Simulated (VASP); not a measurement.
# Sn2Pt (Fm-3m) in VASP: a series of runs

The runs below take Sn2Pt through single point, relaxation of cell and atoms, with PBEsol.

Everything below comes from runs of VASP 6.6.1. Logs are shortened: lines on timing, memory, paths and dates and some standing lists are left out, and cuts for length are marked.

### 1 The cell of the first run

The structure is cubic, space group Fm-3m (No. 225). The conventional cell has a = 6.455 Å, b = 6.455 Å, c = 6.455 Å, α = 90.00°, β = 90.00°, γ = 90.00°. Within 3.7 Å of Sn (site symmetry -43m) lie 4 Pt at 2.80 Å and 6 Sn at 3.23 Å. Within 3.7 Å of Pt (site symmetry m-3m) lie 8 Sn at 2.80 Å.

### 2 Single point, PBEsol

File INCAR:

```
PREC = Accurate ; ENCUT = 520
EDIFF = 1E-6 ; ISMEAR = 0
SIGMA = 0.1 ; LREAL = F
LASPH = T ; NELM = 80
ALGO = Fast ; ISIF = 2
LWAVE = F ; LCHARG = F
GGA = PS ; NBANDS = 26
```

File KPOINTS:

```
Automatic mesh
0
Gamma
  12 12 12
```

File POSCAR:

```
Sn2Pt
1.0
    0.0000000000      3.2275884968      3.2275884968
    3.2275884968      0.0000000000      3.2275884968
    3.2275884968      3.2275884968      0.0000000000
Sn Pt
2 1
Direct
    0.2500000000      0.2500000000      0.2500000000
    0.7500000000      0.7500000000      0.7500000000
    0.0000000000      0.0000000000      0.0000000000
```

Potentials or basis: VASP PAW PBE potentials, release 64 (Sn_d, Pt).

The run is started by

```
> cat potpaw_PBE.64/Sn_d/POTCAR potpaw_PBE.64/Pt/POTCAR > POTCAR
> mpirun -np 1 vasp_std > vasp.out
```

OUTCAR:

```text
PREC = Accurate
   ENCUT = 520
   EDIFF = 1E-6
   ISMEAR = 0
   LREAL = F
   LASPH = T
   NELM = 80
   ISIF = 2
   GGA = PS

 ion  position               nearest neighbor table
   1  0.250  0.250  0.250-   3 2.80   3 2.80   3 2.80   3 2.80   2 3.23   2 3.23   2 3.23   2 3.23
                             2 3.23   2 3.23
   2  0.750  0.750  0.750-   3 2.80   3 2.80   3 2.80   3 2.80   1 3.23   1 3.23   1 3.23   1 3.23
                             1 3.23   1 3.23
   3  0.000  0.000  0.000-   1 2.80   2 2.80   2 2.80   2 2.80   2 2.80   1 2.80   1 2.80   1 2.80

  LATTYP: Found a face centered cubic cell.
 ALAT       =     6.4551769936

  Lattice vectors:

 A1 = (   0.0000000000,   3.2275884968,   3.2275884968)
 A2 = (   3.2275884968,   0.0000000000,   3.2275884968)
 A3 = (   3.2275884968,   3.2275884968,   0.0000000000)

Analysis of symmetry for initial positions (statically):
=====================================================================
 Subroutine PRICEL returns:
 Original cell was already a primitive cell.

 Routine SETGRP: Setting up the symmetry group for a
 face centered cubic supercell.

 Subroutine GETGRP returns: Found 48 space group operations
 (whereof 48 operations were pure point group operations)
 out of a pool of 48 trial point group operations.

The static configuration has the point symmetry O_h .

Analysis of symmetry for dynamics (positions and initial velocities):
=====================================================================
 Subroutine PRICEL returns:
 Original cell was already a primitive cell.

 Routine SETGRP: Setting up the symmetry group for a
 face centered cubic supercell.

 Subroutine GETGRP returns: Found 48 space group operations
 (whereof 48 operations were pure point group operations)
 out of a pool of 48 trial point group operations.

The dynamic configuration has the point symmetry O_h .

 Subroutine INISYM returns: Found 48 space group operations
 (whereof 48 operations are pure point group operations),
 and found     1 'primitive' translations

----------------------------------------------------------------------------------------

                                     Primitive cell

  volume of cell :      67.2457

  direct lattice vectors                    reciprocal lattice vectors
     0.000000000  3.227588497  3.227588497    -0.154914420  0.154914420  0.154914420
     3.227588497  0.000000000  3.227588497     0.154914420 -0.154914420  0.154914420
     3.227588497  3.227588497  0.000000000     0.154914420  0.154914420 -0.154914420

  length of vectors
     4.564499426  4.564499426  4.564499426     0.268319646  0.268319646  0.268319646

  position of ions in fractional coordinates (direct lattice)
     0.250000000  0.250000000  0.250000000
     0.750000000  0.750000000  0.750000000
     0.000000000  0.000000000  0.000000000

  ion indices of the primitive-cell ions
   primitive index   ion index
                 1           1
                 2           2
                 3           3

----------------------------------------------------------------------------------------

 KPOINTS: Automatic mesh

Automatic generation of k-mesh.
 Grid dimensions read from file:
 generate k-points for:   12   12   12

 Generating k-lattice:

  Cartesian coordinates                     Fractional coordinates (reciprocal lattice)
    -0.012909535  0.012909535  0.012909535     0.083333333  0.000000000  0.000000000
     0.012909535 -0.012909535  0.012909535     0.000000000  0.083333333  0.000000000
     0.012909535  0.012909535 -0.012909535     0.000000000  0.000000000  0.083333333

  Length of vectors
     0.022359971  0.022359971  0.022359971

  Shift w.r.t. Gamma in fractional coordinates (k-lattice)
     0.000000000  0.000000000  0.000000000

 Subroutine IBZKPT returns following result:
 ===========================================

 Found     72 irreducible k-points:

 Following reciprocal coordinates:
            Coordinates               Weight
  0.000000  0.000000  0.000000      1.000000
  0.083333  0.000000  0.000000      8.000000
  0.166667  0.000000  0.000000      8.000000
  0.250000  0.000000  0.000000      8.000000
  0.333333  0.000000  0.000000      8.000000
  0.416667  0.000000  0.000000      8.000000
[... 16 lines left out ...]
  0.500000  0.166667  0.000000     24.000000
 -0.416667  0.166667  0.000000     24.000000
 [... further k-points ...]
   k-points           NKPTS =     72   k-points in BZ     NKDIM =     72   number of bands    NBANDS=     26
   number of dos      NEDOS =    301   number of ions     NIONS =      3
   total plane-waves  NPLWV =  46656
   dimension x,y,z NGX =    36 NGY =   36 NGZ =   36
   dimension x,y,z NGXF=    72 NGYF=   72 NGZF=   72
   ions per type =               2   1
   NGX,Y,Z   is equivalent  to a cutoff of  13.11, 13.11, 13.11 a.u.
   NGXF,Y,Z  is equivalent  to a cutoff of  26.22, 26.22, 26.22 a.u.
 SYSTEM =  unknown system
   PREC   = accura    normal or accurate (medium, high low for compatibility)
   ISTART =      0    job   : 0-new  1-cont  2-samecut
   ICHARG =      2    charge: 1-file 2-atom 10-const
   ISPIN  =      1    spin polarized calculation?
   LNONCOLLINEAR =      F non collinear calculations
   LSORBIT =      F    spin-orbit coupling
   LASPH  =      T    aspherical Exc in radial PAW
   ENCUT  =  520.0 eV  38.22 Ry    6.18 a.u.   8.49  8.49  8.49*2*pi/ulx,y,z
   NELM   =     80;   NELMIN=  2; NELMDL= -5     # of ELM steps
   EDIFF  = 0.1E-05   stopping-criterion for ELM
   LREAL  =      F    real-space projection
   EDIFFG = 0.1E-04   stopping-criterion for IOM
   NSW    =      0    number of steps for IOM
   IBRION =     -1    ionic relax: 0-MD 1-quasi-New 2-CG
   NFREE  =      0    steps in history (QN), initial steepest desc. (CG)
   ISIF   =      2    stress and relaxation
   ISYM   =      2    0-nonsym 1-usesym 2-fastsym
   POTIM  = 0.5000    time-step for ionic-motion
   TEBEG  =    0.0;   TEEND  =   0.0 temperature during run
   PSTRESS=    0.0 pullay stress
   NELECT =      38.0000    total number of electrons
   NUPDOWN=      -1.0000    fix difference up-down
   EMIN   =  10.00;   EMAX   =-10.00  energy-range for DOS
   EFERMI =   0.00;   METHOD = LEGACY
   ISMEAR =     0;   SIGMA  =   0.10  broadening in eV -4-tet -1-fermi 0-gaus
   EFERMI_NEDOS =   21; number of points for ismear=-14 and -15
   IALGO  =     68    algorithm
   IMIX   =      4    mixing-type and parameters
     AMIX     =   0.40;   BMIX     =  1.00
     AMIX_MAG =   1.60;   BMIX_MAG =  1.00
  volume/ion in A,a.u.               =      22.42       151.27
  Fermi-wavevector in a.u.,A,eV,Ry     =   1.353468  2.557683 24.924167  1.831875
  Thomas-Fermi vector in A             =   2.480720
   LORBIT       =      0    0 simple, 1 ext, 2 COOP (PROOUT), +10 PAW based schemes
   GGA     = PS    functional components
   LHFCALC =     F    Hartree Fock is set to
   AEXX    =    0.0000 exact exchange contribution
   IVDW    =     0    specifies the selected vdW correction
   LEPSILON=     F    determine dielectric tensor
   LRPA    =     F    only Hartree local field effects (RPA)
 non-spin polarized calculation
 RMM-DIIS sequential band-by-band and
 Gauss-broadening in eV      SIGMA  =   0.10
  energy-cutoff  :      520.00
  volume of cell :       67.25
 maximum number of plane-waves:      1837
 NGX is ok and might be reduce to    36
   NGX = 17   NGY = 17   NGZ = 17

 number of electron      38.0000011 magnetization

 Free energy of the ion-electron system (eV)
  ---------------------------------------------------
  ext. energy  EPLUGINS =         0.00000000
  ---------------------------------------------------
  free energy    TOTEN  =       -16.87743482 eV

  energy without entropy =      -16.87149970  energy(sigma->0) =      -16.87446726

 E-fermi :   9.2419     XC(G=0): -11.1937

 val. band max:        9.2252634359   @ k =   0.3333   0.1667   0.0000
 cond. band min:       9.2874669902   @ k =   0.3333   0.1667   0.0833
 fundamental gap:      0.0622035543
 Fermi energy:         9.2419476425

 k-point     1 :       0.0000    0.0000    0.0000
  band No.  band energies     occupation
      1     -12.5613      2.00000
      2     -12.5613      2.00000
      3     -12.4627      2.00000
      4     -12.4627      2.00000
      5     -12.4627      2.00000
      6     -12.3225      2.00000
[... 18 lines left out ...]
     25      13.2349      0.00000
     26      13.4774      0.00000

 k-point     2 :       0.0833    0.0000    0.0000
  band No.  band energies     occupation
      1     -12.5553      2.00000
      2     -12.5553      2.00000
      3     -12.4618      2.00000
      4     -12.4602      2.00000
      5     -12.4602      2.00000
      6     -12.3247      2.00000
[... 18 lines left out ...]
     25      13.4366      0.00000
     26      13.4366      0.00000

 k-point     3 :       0.1667    0.0000    0.0000
  band No.  band energies     occupation
      1     -12.5380      2.00000
      2     -12.5380      2.00000
      3     -12.4582      2.00000
      4     -12.4528      2.00000
      5     -12.4528      2.00000
      6     -12.3311      2.00000
[... 18 lines left out ...]
     25      14.0574      0.00000
     26      14.0574      0.00000

 k-point     4 :       0.2500    0.0000    0.0000
  band No.  band energies     occupation
      1     -12.5106      2.00000
      2     -12.5106      2.00000
      3     -12.4507      2.00000
      4     -12.4412      2.00000
      5     -12.4412      2.00000
      6     -12.3416      2.00000
[... 18 lines left out ...]
     25      14.9106      0.00000
     26      14.9106      0.00000
[... 496 lines left out ...]
      1     -12.5035      2.00000
      2     -12.4554      2.00000
      3     -12.4067      2.00000
      4     -12.4066      2.00000
      5     -12.4058      2.00000
      6     -12.3784      2.00000
[... 18 lines left out ...]
     25      17.3815      0.00000
     26      17.5393      0.00000

 k-point    23 :       0.5000    0.1667    0.0000
  band No.  band energies     occupation
      1     -12.4683      2.00000
      2     -12.4395      2.00000
      3     -12.4147      2.00000
      4     -12.3973      2.00000
      5     -12.3923      2.00000
      6     -12.3867      2.00000
[... 18 lines left out ...]
     25      17.4460      0.00000
     26      17.6631      0.00000

 k-point    24 :      -0.4167    0.1667    0.0000
  band No.  band energies     occupation
      1     -12.4519      2.00000
      2     -12.4279      2.00000
      3     -12.4232      2.00000
      4     -12.4115      2.00000
      5     -12.4043      2.00000
      6     -12.3743      2.00000
[... 18 lines left out ...]
     25      16.4136      0.00000
     26      16.8979      0.00000

 [... further k-points ...]

------------------------ aborting loop because EDIFF is reached ----------------------------------------

  FORCE on cell =-STRESS in cart. coord.  units (eV):
  Direction    XX          YY          ZZ          XY          YZ          ZX
  --------------------------------------------------------------------------------------
  -------------------------------------------------------------------------------------
  Total       -0.0527661     -0.0527661     -0.0527661     -0.0000000     -0.0000000     -0.0000000
  in kB       -1.2571899     -1.2571899     -1.2571899     -0.0000000     -0.0000000     -0.0000000
  external PRESSURE =      -1.2571899 kB  Pullay stress =       0.0000000 kB

 VOLUME and BASIS-vectors are now :
 -----------------------------------------------------------------------------
  energy-cutoff  :      520.00
  volume of cell :       67.25
      direct lattice vectors                 reciprocal lattice vectors
     0.000000000  3.227588497  3.227588497    -0.154914420  0.154914420  0.154914420
     3.227588497  0.000000000  3.227588497     0.154914420 -0.154914420  0.154914420
     3.227588497  3.227588497  0.000000000     0.154914420  0.154914420 -0.154914420

 POSITION                                       TOTAL-FORCE (eV/Angst)
 -----------------------------------------------------------------------------------
      1.61379      1.61379      1.61379        -0.000000     -0.000000     -0.000000
      4.84138      4.84138      4.84138         0.000000      0.000000      0.000000
      0.00000      0.00000      0.00000        -0.000000     -0.000000     -0.000000
 -----------------------------------------------------------------------------------
    total drift:                                0.000000      0.000000      0.000000

  FREE ENERGIE OF THE ION-ELECTRON SYSTEM (eV)
  ---------------------------------------------------
  free  energy   TOTEN  =       -16.8774348190 eV

  energy  without entropy=      -16.8714997015  energy(sigma->0) =      -16.87446726
```

Wall time 68 s (1 thread of Intel Xeon 6975P-C (Granite Rapids), shared host); peak memory 0.28 GiB.

Results:

```yaml
Free_energy: -16.8774 eV
Pressure: -0.1 GPa
Band_gap_on_the_k_mesh: zero (bands 19 and 20 overlap by 3.45 eV)
```

Caveat: the PAW data sets were made with another functional, which shifts forces and pressure a little; spin-orbit coupling is left out, which moves the levels of the heavy elements.

### 3 Relaxation of cell and atoms, PBEsol

This run uses another cell than the first one, of 22.10 Å³/atom.

File INCAR:

```
SYSTEM = Sn2Pt
PREC     = Accurate       ! precision mode
ENCUT    = 600            ! plane-wave cutoff, eV
EDIFF    = 1E-6           ! SCF threshold, eV
ISMEAR   = 0              ! smearing method
SIGMA    = 0.1            ! smearing width, eV
LREAL    = .FALSE.        ! projectors in reciprocal space
LASPH    = .TRUE.         ! aspherical terms in the spheres
NELM     = 100            ! most SCF steps
ALGO     = Fast           ! electronic algorithm
ISIF     = 3              ! what is computed and relaxed
LWAVE    = .FALSE.        ! write WAVECAR
LCHARG   = .FALSE.        ! write CHGCAR
GGA      = PS             ! functional
IBRION   = 2              ! ionic algorithm
NSW      = 100            ! ionic steps
EDIFFG   = -0.005         ! ionic threshold
```

File KPOINTS:

```
regular mesh
0
G
  12 12 12
  0 0 0
```

File POSCAR:

```
Sn2Pt
1.0
    0.0000000000      3.2124999369      3.2124999369
    3.2124999369      0.0000000000      3.2124999369
    3.2124999369      3.2124999369      0.0000000000
Sn Pt
2 1
Direct
    0.2500000000      0.2500000000      0.2500000000
    0.7500000000      0.7500000000      0.7500000000
    0.0000000000      0.0000000000      0.0000000000
```

Potentials or basis: VASP PAW PBE potentials, release 64 (Sn_d, Pt).

The run is started by

```
> cat potpaw_PBE.64/Sn_d/POTCAR potpaw_PBE.64/Pt/POTCAR > POTCAR
> mpirun -np 1 vasp_std > vasp.out
```

Wall time 2.3 min (1 thread of Intel Xeon 6975P-C (Granite Rapids), shared host); peak memory 0.3 GiB.

The run converged. Its results:

```yaml
Free_energy: -16.8776 eV
Relaxed_volume: 22.41 Å³/atom
Relaxed_cell: a = 4.564 Å, b = 4.564 Å, c = 4.564 Å, α = 60.00°, β = 60.00°, γ = 60.00°
Space_group_after_relaxing_to_0.1_Å: Fm-3m (No. 225)
Energy_gained_by_relaxing: 1.4 meV/atom
Ionic_steps: 3
Pressure_after_relaxing: 0.0 GPa
Band_gap_on_the_k_mesh: zero (bands 19 and 20 overlap by 3.45 eV)
```

Step by step:
```
step  energy change (eV)  largest force (eV/Å)  pressure (GPa)  volume (Å³)
   1              0.0000                0.0000            1.53        66.31
   2              0.0018                0.0000           -1.71        68.35
   3             -0.0043                0.0000            0.00        67.23
```

Final structure:
```
CELL_PARAMETERS angstrom
0.00000 3.22729 3.22729
3.22729 0.00000 3.22729
3.22729 3.22729 0.00000
ATOMIC_POSITIONS crystal
Sn 0.25000 0.25000 0.25000
Sn 0.75000 0.75000 0.75000
Pt 0.00000 0.00000 0.00000
```

Levels at points of the mesh, in eV from the Fermi level:
```csv
k point,band 17,band 18,band 19,band 20,band 21,band 22
"(0.00, 0.00, 0.00)",-2.96,2.39,2.39,2.39,2.71,2.71
"(0.50, 0.00, 0.00)",-3.53,-0.65,-0.65,0.71,0.91,2.75
"(0.50, 0.50, 0.00)",-3.46,-3.35,-3.35,-0.58,2.07,7.05
```

Caveat: the PAW data sets were made with another functional, which shifts forces and pressure a little; spin-orbit coupling is left out, which moves the levels of the heavy elements. Zero-point motion and thermal expansion aren't in these numbers.

### 4 Single point, PBEsol

File INCAR:

```
ALGO = Fast ; EDIFF = 1E-7
ENCUT = 520 ; GGA = PS
ISIF = 2 ; ISMEAR = 0
ISYM = 0 ; LASPH = True
LCHARG = True ; LELF = True
LREAL = False ; LVHAR = True
LWAVE = False ; NBANDS = 26
NELM = 60 ; PREC = Accurate
SIGMA = 0.1
```

File KPOINTS:

```
k-points
0
Gamma
  8 6 15
```

File POSCAR:

```
Sn2Pt
1.0
    4.5644994259      0.0000000000      0.0000000000
    0.0000000000      6.4551769936      0.0000000000
    2.2822497129      3.2275884968      2.2822497129
Sn Pt
2 1
Direct
    0.5000000000      0.2500000000      0.0000000000
    0.5000000000      0.7500000000      0.0000000000
    0.0000000000      0.0000000000      0.0000000000
```

The run is started by

```
> cat potpaw_PBE.64/Sn_d/POTCAR potpaw_PBE.64/Pt/POTCAR > POTCAR
> mpirun -np 1 vasp_std > vasp.out
```

Wall time 9.3 min (1 thread of Intel Xeon 6975P-C (Granite Rapids), shared host); peak memory 0.69 GiB.

The run converged. Its results:

| Item | Value |
| --- | --- |
| Free energy | -16.8844 eV |
| Pressure | 0.0 GPa |
| Band gap on the k mesh | zero (bands 19 and 20 overlap by 3.45 eV) |

Levels at points of the mesh, in eV from the Fermi level:
| k point | band 15 | band 16 | band 17 | band 18 | band 19 | band 20 | band 21 | band 22 | band 23 | band 24 |
| --- | --- | --- | --- | --- | --- | --- | --- | --- | --- | --- |
| (0.00, 0.00, 0.00) | -3.52 | -3.52 | -2.92 | 2.43 | 2.43 | 2.43 | 2.75 | 2.76 | 2.76 | 4.04 |
| (0.50, 0.00, 0.00) | -3.82 | -3.43 | -3.40 | -3.30 | -3.30 | -0.53 | 2.12 | 7.09 | 7.09 | 7.51 |
| (0.00, 0.50, 0.00) | -3.99 | -3.48 | -3.47 | -0.60 | -0.60 | 0.76 | 0.96 | 2.80 | 2.80 | 8.00 |
| (0.50, 0.50, 0.00) | -3.99 | -3.48 | -3.48 | -0.60 | -0.60 | 0.76 | 0.96 | 2.80 | 2.80 | 7.99 |

Caveat: the PAW data sets were made with another functional, which shifts forces and pressure a little; spin-orbit coupling is left out, which moves the levels of the heavy elements.

### 5 The runs side by side

| task | cell | k mesh | cutoff (eV) | gap on the mesh (eV) | pressure (GPa) |
| --- | --- | --- | --- | --- | --- |
| single point | a = 4.564 Å, angles 60.0°, 3 atoms, atomic positions A | 12 × 12 × 12 | 520 | none | -0.1 |
| relaxation of cell and atoms | relaxed from a = 4.543 Å, angles 60.0°, 3 atoms, atomic positions A | 12 × 12 × 12 | 600 | none | 0.0 |
| single point | a = 4.564, b = 6.455 Å, angles 45.0, 60.0, 90.0°, 3 atoms, atomic positions B | 8 × 6 × 15 | 520 | none | 0.0 |

Alike in all rows: level PBEsol; potentials or basis VASP PAW PBE potentials, release 64 (Sn_d, Pt); no spin polarisation; smearing gaussian 0.1 eV.

Caveats: the PAW data sets were made with another functional, which shifts forces and pressure a little; spin-orbit coupling is left out, which moves the levels of the heavy elements.

Absolute energies hang on the potentials; compare differences alone.

The gap in the log of VASP goes by the Fermi energy; the results here count the filled bands.